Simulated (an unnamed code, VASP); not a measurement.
## ZrC: VASP beside the unnamed code

Wanted: the spread between two codes on one cell, functional and k mesh. The cell is taken from a series of runs on this material, whose earlier steps may have relaxed, scaled, displaced or heated it; both programs get it as it stands.

Program: the unnamed code. Level of theory: plane waves, with VASP 6.6.1 beside it; PBE. Results are calculated unless marked as measured.

## Step 1: The structure

Symmetry: Fm-3m, No. 225, cubic system. The conventional cell has a = 4.709 Å, b = 4.709 Å, c = 4.709 Å, α = 90.00°, β = 90.00°, γ = 90.00°. Zr has 6 C at 2.35 Å nearest. C has 6 Zr at 2.35 Å nearest. Farther neighbours are not listed.

Coordinates:

```cif
data_structure
_symmetry_space_group_name_H-M 'P 1'
_symmetry_Int_Tables_number 1
_cell_length_a 3.3300
_cell_length_b 3.3300
_cell_length_c 3.3300
_cell_angle_alpha 60.000
_cell_angle_beta 60.000
_cell_angle_gamma 60.000
_cell_volume 26.11
loop_
_atom_site_label
_atom_site_type_symbol
_atom_site_fract_x
_atom_site_fract_y
_atom_site_fract_z
_atom_site_occupancy
Zr1 Zr 0.50000 0.50000 0.50000 1
C2 C 0.00000 0.00000 0.00000 1
```

## Step 2: VASP: relaxation of cell and atoms, PBE

The relaxed volume is the usual yardstick between codes: in a stiff, nearly cubic crystal its relative difference is about their pressure difference at one cell divided by the bulk modulus.

Lines of VASP's logs that name or quote its potential files are left out.

INCAR reads:

```
SYSTEM = ZrC
PREC = Accurate
ENCUT = 600
EDIFF = 1E-07
NELM = 120
ISMEAR = 1
SIGMA = 0.15
LREAL = .FALSE.
ALGO = Normal
GGA = PE
NBANDS = 14
LASPH = .TRUE.
LORBIT = 11
LWAVE = .FALSE.
LCHARG = .FALSE.
ISIF = 3
IBRION = 2
NSW = 80
EDIFFG = -0.005
GGA_COMPAT = .FALSE.
NELMIN = 4
```

POSCAR reads:

```
ZrC
1.0
    0.0000000000      2.3546850000      2.3546850000
    2.3546850000      0.0000000000      2.3546850000
    2.3546850000      2.3546850000      0.0000000000
Zr C
1 1
Direct
    0.5000000000      0.5000000000      0.5000000000
    0.0000000000      0.0000000000      0.0000000000
```

KPOINTS reads:

```
Automatic mesh
0
Gamma
16 16 16
0 0 0
```

PAW data sets: Zr_sv and C (PBE family, release 64).

Launch:

```console
$ mpirun -np 1 vasp_std
```

Numbers of over 12 decimals in the logs are rounded to 6 here.

Output:

```text
[banner, memory and clock lines left out]
running    1 mpi-ranks, on    1 nodes
 distrk:  each k-point on    1 cores,    1 groups
 distr:  one band on    1 cores,    1 groups

 POSCAR found type information on POSCAR ZrC
 POSCAR found :  2 types and       2 ions
 LDA part: xc-table for (Slater+PW92), standard interpolation
 POSCAR, INCAR and KPOINTS ok, starting setup
 FFT: planning ... GRIDC
 FFT: planning ... GRID_SOFT
 FFT: planning ... GRID
 WAVECAR not read
 entering main loop
       N       E                     dE             d eps       ncg     rms          rms(c)
DAV:   1     0.109337930382E+03    0.10934E+03   -0.94048E+03  4060   0.129E+03
DAV:   2    -0.160821889552E+02   -0.12542E+03   -0.11799E+03  5044   0.318E+02
DAV:   3    -0.228170802031E+02   -0.67349E+01   -0.66819E+01  6870   0.630E+01
DAV:   4    -0.229390303611E+02   -0.12195E+00   -0.12192E+00  4842   0.608E+00
DAV:   5    -0.229404965961E+02   -0.14662E-02   -0.14662E-02  5690   0.561E-01    0.202E+01
DAV:   6    -0.196056897316E+02    0.33348E+01   -0.80793E+00  4848   0.243E+01    0.707E+00
DAV:   7    -0.194788038976E+02    0.12689E+00   -0.51244E-01  4652   0.615E+00    0.610E+00
DAV:   8    -0.194920909442E+02   -0.13287E-01   -0.30347E-01  4792   0.460E+00    0.464E+00
DAV:   9    -0.194619992519E+02    0.30092E-01   -0.73816E-02  4540   0.207E+00    0.263E-01
DAV:  10    -0.194626034783E+02   -0.60423E-03   -0.33074E-03  5242   0.545E-01    0.468E-01
DAV:  11    -0.194623428028E+02    0.26068E-03   -0.92196E-04  4618   0.261E-01    0.558E-02
DAV:  12    -0.194623384407E+02    0.43621E-05   -0.14765E-05  5236   0.300E-02    0.120E-02
DAV:  13    -0.194623374169E+02    0.10239E-05   -0.14662E-06  4900   0.843E-03    0.334E-03
DAV:  14    -0.194623373682E+02    0.48657E-07   -0.59405E-08  2930   0.182E-03
   1 F= -.19462337E+02 E0= -.19462163E+02  d E =-.194623E+02
 curvature:   0.00 expect dE= 0.000E+00 dE for cont linesearch  0.000E+00
 trial: gam= 0.00000 g(F)=  0.120E-59 g(S)=  0.750E-05 ort = 0.000E+00 (trialstep = 0.100E+01)
 search vector abs. value=  0.750E-05
 bond charge predicted
       N       E                     dE             d eps       ncg     rms          rms(c)
DAV:   1    -0.194623867067E+02   -0.49290E-04   -0.17146E-03  4492   0.425E-01    0.909E-02
DAV:   2    -0.194623429890E+02    0.43718E-04   -0.10550E-04  4762   0.118E-01    0.259E-02
DAV:   3    -0.194623344585E+02    0.85305E-05   -0.41878E-05  6072   0.471E-02    0.731E-03
DAV:   4    -0.194623348109E+02   -0.35244E-06   -0.20736E-06  6816   0.106E-02    0.797E-03
DAV:   5    -0.194623347249E+02    0.85994E-07   -0.55280E-07  6498   0.459E-03
   2 F= -.19462335E+02 E0= -.19462159E+02  d E =0.264332E-05
 trial-energy change:    0.000003  1 .order    0.000001   -0.000008    0.000009
 step:   0.3074(harm=  0.4554)  dis= 0.00000  next Energy=   -19.462338 (dE=-0.110E-05)
 bond charge predicted
       N       E                     dE             d eps       ncg     rms          rms(c)
DAV:   1    -0.194623638321E+02   -0.29021E-04   -0.85138E-04  4486   0.298E-01    0.641E-02
DAV:   2    -0.194623405902E+02    0.23242E-04   -0.51642E-05  4768   0.818E-02    0.185E-02
DAV:   3    -0.194623360463E+02    0.45439E-05   -0.20636E-05  6070   0.331E-02    0.504E-03
DAV:   4    -0.194623369213E+02   -0.87503E-06   -0.97160E-07  6646   0.726E-03    0.545E-03
DAV:   5    -0.194623380269E+02   -0.11056E-05   -0.25696E-07  6008   0.312E-03    0.113E-03
DAV:   6    -0.194623384474E+02   -0.42054E-06   -0.18427E-07  4572   0.268E-03    0.386E-04
DAV:   7    -0.194623384881E+02   -0.40655E-07   -0.91296E-09  2252   0.888E-04
   3 F= -.19462338E+02 E0= -.19462164E+02  d E =-.111987E-05
 curvature:  -0.21 expect dE=-0.366E-07 dE for cont linesearch -0.366E-07
 trial: gam=-0.12899 g(F)=  0.218E-59 g(S)=  0.174E-06 ort = 0.114E-05 (trialstep = 0.861E+00)
 search vector abs. value=  0.412E-08
 reached required accuracy - stopping structural energy minimisation
```

OUTCAR, selected parts (step 2):

```text
ion  position               nearest neighbor table
   1  0.500  0.500  0.500-   2 2.35   2 2.35   2 2.35   2 2.35   2 2.35   2 2.35
   2  0.000  0.000  0.000-   1 2.35   1 2.35   1 2.35   1 2.35   1 2.35   1 2.35

  LATTYP: Found a face centered cubic cell.
 ALAT       =     4.7093700000

 Subroutine GETGRP returns: Found 48 space group operations
 (whereof 48 operations were pure point group operations)

The static configuration has the point symmetry O_h .

 Found    145 irreducible k-points:

   k-points           NKPTS =    145   k-points in BZ     NKDIM =    145   number of bands    NBANDS=     14

   dimension x,y,z NGX =    28 NGY =   28 NGZ =   28
   dimension x,y,z NGXF=    56 NGYF=   56 NGZF=   56

   ENCUT  =  600.0 eV  44.10 Ry    6.64 a.u.   6.65  6.65  6.65*2*pi/ulx,y,z

   NELECT =      16.0000    total number of electrons

 k-points in reciprocal lattice and weights: Automatic mesh
   0.00000000  0.00000000  0.00000000       0.000
   0.06250000  0.00000000  0.00000000       0.002
   0.12500000  0.00000000  0.00000000       0.002
   0.18750000  0.00000000  0.00000000       0.002
   0.25000000  0.00000000  0.00000000       0.002
   0.31250000  0.00000000  0.00000000       0.002
   0.37500000  0.00000000  0.00000000       0.002
   0.43750000  0.00000000  0.00000000       0.002
   0.50000000  0.00000000  0.00000000       0.001
[...]
-0.31250000  0.50000000  0.18750000       0.003
  -0.25000000  0.50000000  0.25000000       0.001

 average (electrostatic) potential at core
       1 -73.3682       2 -44.1297

 E-fermi :   9.5324

 k-point     1 :       0.0000    0.0000    0.0000
  band No.  band energies     occupation
      1     -38.5842      2.00000
      2     -16.2988      2.00000
      3     -16.2988      2.00000
      4     -16.2988      2.00000
      5      -1.7415      2.00000
      6      10.4776     -0.00000
      7      10.4776     -0.00000
      8      10.4776     -0.00000
      9      10.6363     -0.00000
     10      10.6363     -0.00000
    ...

 k-point     2 :       0.0625    0.0000    0.0000
  band No.  band energies     occupation
      1     -38.5805      2.00000
      2     -16.3331      2.00000
      3     -16.3018      2.00000
      4     -16.3018      2.00000
      5      -1.6532      2.00000
      6       9.7389     -0.06521
      7       9.9374     -0.00091
      8       9.9374     -0.00091
      9      10.8486     -0.00000
     10      10.8486     -0.00000
    ...

 k-point     3 :       0.1250    0.0000    0.0000
  band No.  band energies     occupation
    ...
      4     -16.3103      2.00000
      5      -1.3975      2.00000
      6       8.7909      2.00000
      7       9.1621      2.00266
      8       9.1621      2.00266
      9      11.1345     -0.00000
     10      11.1345     -0.00000
     11      11.5925     -0.00000
     12      13.8789      0.00000
     13      13.8789      0.00000
    ...

  Total        0.0015490      0.0015490      0.0015490      0.0000000     -0.0000000     -0.0000000
  in kB        0.0950241      0.0950241      0.0950241      0.0000000     -0.0000000     -0.0000000
  external PRESSURE =       0.0950241 kB  Pullay stress =       0.0000000 kB

  energy-cutoff  :      600.00
  volume of cell :       26.12
      direct lattice vectors                 reciprocal lattice vectors
     0.000000000  2.354862764  2.354862764    -0.212326598  0.212326598  0.212326598
     2.354862764  0.000000000  2.354862764     0.212326598 -0.212326598  0.212326598
     2.354862764  2.354862764  0.000000000     0.212326598  0.212326598 -0.212326598

 POSITION                                       TOTAL-FORCE (eV/Angst)
 -----------------------------------------------------------------------------------
      2.35486      2.35486      2.35486         0.000000      0.000000      0.000000
      0.00000      0.00000      0.00000         0.000000      0.000000     -0.000000
 -----------------------------------------------------------------------------------
    total drift:                                0.000000      0.000000      0.000000

  FREE ENERGIE OF THE ION-ELECTRON SYSTEM (eV)
  ---------------------------------------------------
  free  energy   TOTEN  =       -19.4623384881 eV

  energy  without entropy=      -19.4618153288  energy(sigma->0) =      -19.46216410

 reached required accuracy - stopping structural energy minimisation

 total charge
# of ion       s       p       d       tot
------------------------------------------
    1        2.174   6.041   1.619   9.834
    2        0.884   1.472   0.000   2.356
--------------------------------------------------
tot          3.057   7.513   1.619  12.190

[... 3 further parts left out ...]
```

CONTCAR:

```
ZrC
   1.00000000000000
     0.0000000000000000    2.3548627643549391    2.3548627643549391
     2.3548627643549391    0.0000000000000000    2.3548627643549391
     2.3548627643549391    2.3548627643549391    0.0000000000000000
  Zr              C
     1     1
Direct
     0.5000000000000000    0.5000000000000000    0.5000000000000000
     0.0000000000000000    0.0000000000000000    0.0000000000000000
```

## Step 3: unnamed code: relaxation of cell and atoms, PBE

The unnamed code runs on its NC files.

The same cell, functional, mesh and smearing now go to the unnamed code, which takes its cutoff from its data sets.

input.yaml reads:

```yaml
crystal:
  lattice:
    - [0.0, 2.3546847634, 2.3546847634]
    - [2.3546847634, 0.0, 2.3546847634]
    - [2.3546847634, 2.3546847634, 0.0]
  atoms:
    - { symbol: Zr, position: [0.5, 0.5, 0.5] }
    - { symbol: C, position: [0.0, 0.0, 0.0] }
kpoints:
  mp_grid: { grid: [16, 16, 16] }
hamiltonian:
  xc: pbe
  pseudopotentials: { kind: nc }
scf:
  occupations: { method: methfessel_paxton, width: 0.15 }
output:
  forces: true
  stress: true
  eigenvalues: true
relax:
  adjacent_minimum: "off"
  f_tol: 0.001
  max_steps: 60
  cell: { stress_tol: 0.01 }
```

Launch:

```console
$ dft run input.yaml --threads 4 --pin off --max-ram 7168MiB --backend cpu --events-out ev --progress --plain --runs-dir out
```

Output:

```text
Engine: dft, x86_64-unknown-linux-gnu
Pseudopotentials: kind: nc
Pseudopotential: Zr, nc, valence charge 12, recommended cutoff 897.975746 eV (normal), Zr.nc.paw
Pseudopotential: C, nc, valence charge 4, recommended cutoff 1115.666836 eV (normal), C.nc.paw
Functional definition: PBE
  parameter kappa = 0.804
  parameter beta = 0.066725
  exchange = pbe_x(kappa = kappa, mu = beta*pi^2/3)
  correlation = pbe_c(beta = beta)
Crystal: 2 atoms, lattice volume = 26.111 Å³
Basis set: ecut = 1115.666836 eV, 2229 PW (Γ), exchange–correlation on 80×80×80 points (8 copies of the dense FFT grid, shifted against one another)
Bands: 12, of which v1, the nominal top of the filled ones, is band 8 counted from 1 (7 counted from 0)
Symmetry: 48 space group operations
Space group: Fm-3m (ITA 225), of the structure as read, at distance tolerance 3.0e-5 Å
k-points: 145 of 4096
Non-local potential: Zr, projectors of the file, l = 0: 2, l = 1: 2, l = 2: 2
Non-local potential: C, projectors of the file, l = 0: 2, l = 1: 2
Initial density: superposition of atomic densities (chi_scale 0.1, normalization cell, long waves kept (reshape's long-wave potential 0.00 eV rms))
Initial wavefunctions: pseudopotential atomic-orbital guess
Functional: x = pbe(κ = 0.804, μ = 0.219515), c = pbe(β = 0.066725)
SCF iter   1: F=—  HF=-1543.544640 eV  |F-HF|=—  |Δ(HF+E_count)|=         —  Δρ=8.75e-2  dr2=3.05e0  ethr=3.10e-3  ⟨swp⟩=6.2  Hψ=12371  notcnv=0
preconditioner: auto → none  [metal: Δε(μ)=0.032 eV  Ē_g=18.127 eV  σ=0.150 eV  W_gap=0.18  n_scr=8 (ndim 8)  ℏωp=27.2 eV  f_vac=0.000  D(μ)=0.21/eV (n_scr^D=0)  sad-step TF]
SCF iter   2: F=—  HF=-1542.903608 eV  |F-HF|=—  |Δ(HF+E_count)|=   6.41e-1  S|Δr|=    0.00e0  Δρ=2.45e-2  dr2=1.25e-1  ethr=3.10e-3  ⟨swp⟩=3.0  Hψ=4546  notcnv=0
SCF iter   3: F=—  HF=-1542.896849 eV  |F-HF|=—  |Δ(HF+E_count)|=   6.76e-3  S|Δr|=    0.00e0  Δρ=1.01e-2  dr2=1.61e-2  ethr=7.84e-4  ⟨swp⟩=1.1  Hψ=1786  notcnv=0
SCF iter   4: F=—  HF=-1542.899539 eV  |F-HF|=—  |Δ(HF+E_count)|=   2.69e-3  S|Δr|=    0.00e0  Δρ=1.19e-3  dr2=4.05e-4  ethr=1.00e-4  ⟨swp⟩=2.5  Hψ=2327  notcnv=0
SCF iter   5: F=—  HF=-1542.899523 eV  |F-HF|=—  |Δ(HF+E_count)|=   1.56e-5  S|Δr|=    0.00e0  Δρ=1.57e-4  dr2=3.69e-6  ethr=2.53e-6  ⟨swp⟩=2.5  Hψ=2776  notcnv=0
SCF iter   6: F=—  HF=-1542.899527 eV  |F-HF|=—  |Δ(HF+E_count)|=   3.31e-6  S|Δr|=    0.00e0  Δρ=5.32e-5  dr2=5.53e-7  ethr=2.31e-8  ⟨swp⟩=2.9  Hψ=3541  notcnv=0
SCF iter   7: F=-1542.899527 eV  HF=-1542.899527 eV  |F-HF|=1.76e-8  |Δ(HF+E_count)|=   5.64e-8  S|Δr|=    0.00e0  Δρ=7.75e-6  dr2=2.14e-8  ethr=6.25e-10  ⟨swp⟩=9.5  Hψ=11188  notcnv=0
SCF 1 converged in 7 iterations: F = -1542.899527 eV  dr2 = 2.14e-8
relax step   1: F+E_penalty+E_count = -1542.89952660 eV  Δ(F+E_penalty+E_count) = +0.000e0 eV  max|allowed force component| = 3.238e-29 eV/Å  Δτ_max = 0.0000 Å  P = -0.012 GPa  Ω = 26.111 Å³  (7 SCF iters, dr2 threshold 1.00e-7 eV, accepted)
[...]
relax step   2: F+E_penalty+E_count = -1542.89952678 eV  Δ(F+E_penalty+E_count) = -1.765e-7 eV  max|allowed force component| = 1.115e-28 eV/Å  Δτ_max = 0.0000 Å  P = +0.011 GPa  Ω = 26.109 Å³  energy of the carried Pulay correction = +1.564e-7 eV  (4 SCF iters, dr2 threshold 3.78e-10 eV, accepted)
[...]
relax step   3: F+E_penalty+E_count = -1542.89952675 eV  Δ(F+E_penalty+E_count) = +2.859e-8 eV  max|allowed force component| = 3.458e-29 eV/Å  Δτ_max = 0.0000 Å  P = +0.000 GPa  Ω = 26.110 Å³  energy of the carried Pulay correction = +8.193e-8 eV  (3 SCF iters, dr2 threshold 3.12e-10 eV, accepted)
[...]
relax step   4: F+E_penalty+E_count = -1542.89952674 eV  Δ(F+E_penalty+E_count) = +1.379e-8 eV  max|allowed force component| = 1.630e-29 eV/Å  Δτ_max = 0.0000 Å  P = +0.000 GPa  Ω = 26.110 Å³  stress off target by 1.40e-4 GPa  SCF on the basis re-selected at this cell (its energy is not comparable with the rows above)  (5 SCF iters)
basis re-selected at this cell: Δ(F+E_penalty+E_count) = +1.379e-8 eV, ΔP = -0.000 GPa vs the last step (what re-selecting the basis moved, of the pressure what is left beyond the Pulay correction that the steps carried, after the strain that the cell walked since its last selection, with what the two solves' SCF thresholds leave and, on support functions, any second-order correction that the steps lacked; it is no m [...]
SCF converged after 5 iterations
Stability not checked: this state was not tested for a lower state beside it, because cold or Methfessel-Paxton smearing, or corrected tetrahedra, fill the levels in a way that the test cannot read (fill_not_monotonic; see scf.lower_state_search)
Free energy (F): -1542.899527 eV
Harris-Foulkes:  -1542.899527 eV  (|F-HF|=0.00e0)
Internal energy: -1542.899007 eV  (E = F + TS)
E sigma→0 (E₀):  -1542.899397 eV
Entropy (-TS):   -0.000519 eV (-0.260 meV/atom)
Fermi energy:    14.868684 eV
Step filling:    the computed levels leave a gap of 0.0123 eV = 0.1 smearing widths at the electron count; against every level under it full and every level over it empty, smearing changes F+E_penalty+E_count by -0.445 meV and its σ→0 estimate by -0.315 meV
--- Per-component energies (eV) ---
  E_band       = -48.532744
  E_kinetic    = 500.262749
  E_local      = -843.674085  (includes V_loc(G=0)·N_el)
  E_nonlocal   = 241.532163
  E_hartree    = 171.652326
  E_xc         = -331.195744
  E_vxc        = -289.958223  (∫ρ·V_xc dr)
  E_ewald      = -1281.476417
  E_smearing   = -0.000519  (= −TS)
  E_closure    = 0.000000  (closes the sum)
  Σ components = -1542.899527   (vs F -1542.899527, Δ=0.00e0)
--- Forces (eV/Å), atoms counted from 1 ---
  atom   1  Zr     0.00000000     0.00000000     0.00000000
  atom   2  C     -0.00000000     0.00000000    -0.00000000
  max |Σ_I F_I| component: 3.05e-29 eV/Å
--- Stress (GPa, compression-positive) ---
        0.000140       0.000000      -0.000000
       -0.000000       0.000140      -0.000000
       -0.000000      -0.000000       0.000140
  P = ⅓ Tr σ = 0.0001 GPa (0.001 kbar)
--- Band table (eV; the first three rows and the last of 145) ---
  k-point 0: bands = [... 4 lower, 3.5915, 15.8142, 15.8142, 15.8142, 15.9718, 15.9718, 15.9718, 17.6762]
  k-point 1: bands = [... 4 lower, 3.6799, 15.0750, 15.2736, 15.2736, 16.1843, 16.1843, 16.5066, 18.1872]
  k-point 2: bands = [... 4 lower, 3.9362, 14.1271, 14.4980, 14.4980, 16.4703, 16.4703, 16.9291, 19.2160]
  k-point 144: bands = [... 4 lower, 5.4408, 12.2561, 12.5423, 12.5423, 18.1495, 18.1495, 20.5124, 21.8762]
--- Relaxed structure (3 steps of the walk, 3 accepted, 1 SCFs on fresh bases) ---
  F+E_penalty+E_count = -1542.89952674 eV   max|allowed force component| = 1.630e-29 eV/Å   (the final SCF, on the basis selected at the relaxed cell)
  cell:  # Å, volume = 26.1099 Å³
    - [0, 2.354642, 2.354642]
    - [2.354642, 0, 2.354642]
    - [2.354642, 2.354642, 0]
  atoms:
    - { symbol: Zr, position: [0.5, 0.5, 0.5] }
    - { symbol: C, position: [0, 0, 0] }
```

Run time: 25 s. Hardware: 4 threads of AMD EPYC 7R43 (Zen 3), shared host.

Reading the cycles: dr2 is the Hartree energy of the density residual (eV), the measure of convergence; HF is the Harris–Foulkes estimate of the energy, which meets the free energy F at convergence.

## Step 4: Differences

Known differences besides the potentials themselves: the cutoff is 1115.67 eV in the unnamed code and 600 eV in VASP; the unnamed code adds a Pulay correction to the stress that steers its cell, VASP none. Total energies have different zeros and are not compared.

Compared:

```csv
quantity,unnamed code,VASP,difference
volume (Å³),26.11,26.12,-0.03 %
"edge a after relaxation, in the typed setting (Å)",3.330,3.330,-0.01 %
```

## Step 5: What came out

```yaml
difference_in_volume_relaxation_of_cell_and_atoms_pbe: -0.028 %
```

What this shows: The difference in volume is -0.028 % (relaxation of cell and atoms, PBE), within the 1.2 % picked in this series as the mark of a large difference, as far as the stopping tolerances let one tell. How closely two codes agree says nothing of how well the functional describes the real material.

[Lines on the potential files, build, host, timing and source positions are cut from VASP's logs without a mark.]

[Logs are printed without paths, hosts, clocks, repeated set-up lines and the standing remarks that a program may print on its own settings, such as how far it seeks lower states.]

[Hosts, paths, dates, database ids (printed as entryN), source tags and the programs' standing remarks are cut or masked in the printed files.]

[VASP runs that did not converge can be left out without a line of their own.]
